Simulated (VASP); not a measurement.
## SbAs: pressure against volume scale, fitted and tested on a withheld row

System: SbAs, 1 Sb and 1 As in the cell, space group R3m. From the study “A VASP study of SbAs (LDA): structure first, properties next”.

Method: LDA; plane waves and PAW (Sb, As) (VASP 6.6.1). Settings shared by all rows: PAW datasets (Sb, As), PAW release LDA 64, 6×6×6 k-mesh, ENCUT 400 eV, ISMEAR 0, SIGMA 0.05 eV. Spin-orbit coupling is left out, and with elements this heavy it would split and shift bands near the Fermi level. The k-sampling is coarse for a metal, so the Fermi level, pressures and the shape of the cell carry errors. No search among competing phases was made, and a listed structure need not be the one stable at ambient conditions. All values are for a static lattice at zero temperature.

Computed values, one withheld:

| volume scale | pressure (GPa) |
| --- | --- |
| 0.94 | 5.269 |
| 0.96 | 3.336 |
| 0.98 | 1.574 |
| 1 | ? |
| 1.02 | -1.420 |
| 1.04 | -2.688 |
| 1.06 | -3.822 |

**Question.** Choose a law, fit it, and give the withheld pressure (volume scale = 1).

**Law.** The bulk modulus is B = −dP/d ln V, and it changes with volume, so the pressure is fitted as a parabola in u = ln(V/1). In symbols, P = c0 + c1 u + c2 u², with pressure in GPa.

**Fit.** Least squares on 6 rows gives c0 = -0.0015946, c1 = -75.0328 and c2 = 163.668.

```
volume scale          u  computed      fit  computed − fit
        0.94  -0.061875     5.269   5.2677          0.0013
        0.96  -0.040822     3.336   3.3341          0.0019
        0.98  -0.020203     1.574   1.5811         -0.0071
        1.02   0.019803    -1.420  -1.4233          0.0033
        1.04   0.039221    -2.688  -2.6927          0.0047
        1.06   0.058269    -3.822  -3.8180         -0.0040
```

At V = 1, where u = 0, the slope gives B = −dP/d ln V = 75 GPa. The fit crosses zero pressure at u = -2.1e-5, V = 1.

Shape and fractional positions are held, so this modulus can lie above that of a cell free to relax.

**Prediction.** At volume scale = 1, u = 0, so the law predicts -0.0016 GPa. The computed value is -0.005 GPa, 0.0034 below the prediction. The row lies between fitted rows, so this is an interpolation. The miss is about equal to the rms residual of the fit, 0.0042.

Wall times in the study that this comes from, which may hold more runs than are used here (VASP, SCF, LDA, SbAs, 2 atoms, k-mesh 6×6×6, cutoff 400 eV): 6 runs, 7.2 to 8.6 s each, on 2 MPI ranks of Intel Xeon Platinum 8488C (Sapphire Rapids), shared host.

[Lines on the potential files, build, host, timing and source positions are cut from VASP's logs without a mark.]

[Logs are printed without paths, hosts, clocks, repeated set-up lines and the standing remarks that a program may print on its own settings, such as how far it seeks lower states.]

[Hosts, paths, dates, database ids (printed as entryN), source tags and the programs' standing remarks are cut or masked in the printed files.]

[A measured line is paired with the nearest computed mode of its activity, which favours agreement.]

[In band tables of VASP the shares of atoms and orbitals are scaled to a sum of 1 inside the atoms' spheres.]
